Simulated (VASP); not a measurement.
# SiC: RPA energy

SiC, F-43m (no. 216), 2 atoms in the cell. PBE, RPA; PAW potentials Si_GW, C_GW (PBE set).

Procedure: four steps.

## Input

INCAR.step1:
```
ISMEAR = 0 ; SIGMA = 0.05
EDIFF = 1E-8 ; PREC = Accurate
LASPH = True ; LREAL = False
LCHARG = False ; ENCUT = 450
GGA = PE ; LWAVE = True
ALGO = Normal
```

INCAR.step2:
```
ISMEAR = 0 ; SIGMA = 0.05
EDIFF = 1E-8 ; PREC = Accurate
LASPH = True ; LREAL = False
LCHARG = False ; ENCUT = 450
GGA = PE ; ALGO = Eigenval
NELM = 1 ; LWAVE = False
PRECFOCK = Fast ; LHFCALC = True
AEXX = 1.0 ; ALDAC = 0.0
AGGAC = 0.0 ; HFRCUT = -1
```

INCAR.step3:
```
ISMEAR = 0 ; SIGMA = 0.05
EDIFF = 1E-8 ; PREC = Accurate
LASPH = True ; LREAL = False
LCHARG = False ; ENCUT = 450
GGA = PE ; ALGO = Exact
NELM = 1 ; NBANDS = 459
LWAVE = True ; LOPTICS = True
```

INCAR.step4:
```
ISMEAR = 0 ; SIGMA = 0.05
EDIFF = 1E-8 ; PREC = Accurate
LASPH = True ; LREAL = False
LCHARG = False ; ENCUT = 450
GGA = PE ; ALGO = ACFDT
NOMEGA = 12 ; NBANDS = 460
LWAVE = False ; PRECFOCK = Fast
```

KPOINTS:
```
k-points
0
Gamma
  3 3 3
```

POSCAR:
```
SiC
1.0
    0.0000000000      2.1790000000      2.1790000000
    2.1790000000      0.0000000000      2.1790000000
    2.1790000000      2.1790000000      0.0000000000
Si C
1 1
Direct
    0.0000000000      0.0000000000      0.0000000000
    0.7500000000      0.7500000000      0.7500000000
```

Commands (each step's output is kept before the next begins):
```
cat potpaw_PBE.64/Si_GW/POTCAR potpaw_PBE.64/C_GW/POTCAR > POTCAR
cp INCAR.step1 INCAR
mpirun -np 4 vasp_std > vasp.out
cp INCAR.step2 INCAR
mpirun -np 4 vasp_std > vasp.out
cp INCAR.step3 INCAR
mpirun -np 4 vasp_std > vasp.out
cp INCAR.step4 INCAR
mpirun -np 4 vasp_std > vasp.out
```

## Result

- RPA correlation energy, extrapolated (eV): -13.204
- Correlation energy at the largest cutoff (eV): -12.749
- Total energy with exact exchange and no correlation (eV): -24.765
- Total energy in the RPA (eV): -37.969
- Gap of the starting orbitals on the mesh (eV): 2.49

Correlation energy against the response cutoff (eV per cell); the program extrapolates from these:

| ENCUTGW (eV) | Correlation energy |
|---|---|
| 300 | -12.75 |
| 285.7 | -12.72 |
| 272.1 | -12.68 |
| 259.2 | -12.64 |
| 246.8 | -12.6 |
| 235.1 | -12.55 |
| 223.9 | -12.5 |
| 213.2 | -12.45 |

Limits: The cell's absolute correlation energy isn't converged; only differences at like settings carry meaning.

VASP 6.6.1 took 20 s on 4 cores (AMD EPYC 9R45 (Zen 5)), a shared host.
